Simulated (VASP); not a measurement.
The system is SnAu (Yuanjiangite).

```
Sn Au
1.0
     4.32830    0.00000    0.00000
    -2.16415    3.74841    0.00000
     0.00000    0.00000    5.56301
Sn Au
2 2
Direct
  0.33333 0.66667 0.25000
  0.66667 0.33333 0.75000
  0.00000 0.00000 0.00000
  0.00000 0.00000 0.50000
```

Base run:

| Quantity | Value |
| --- | --- |
| Program | VASP 6.6.1 |
| Functional | PBE |
| Potentials or basis | VASP PAW PBE potentials, release 64 (Sn_d, Au) |
| Cutoff | 520 eV |
| k mesh | 12 × 12 × 7 |
| Occupations | methfessel-paxton, width 0.1 eV |
| Spin | no spin polarisation |

Its results: pressure 4.8 GPa.

The run is repeated on the same cell with these changes: functional from PBE to r2SCAN; further incar settings from ALGO = Fast; EDIFF = 1e-06 to ALGO = Normal; EDIFF = 1e-06. What comes out?

Pressure 1.9 GPa.

Caveats: the PAW data sets were made with another functional, which shifts forces and pressure a little (some runs).

Wall-clock times with 4 atoms in the input: PBE band structure, 3.7 min; r2SCAN band structure, 12 min. They ran on one MPI rank of Intel Xeon 6975P-C (Granite Rapids). This isn't a like-for-like benchmark. The hosts were shared with other jobs, which can slow a run.
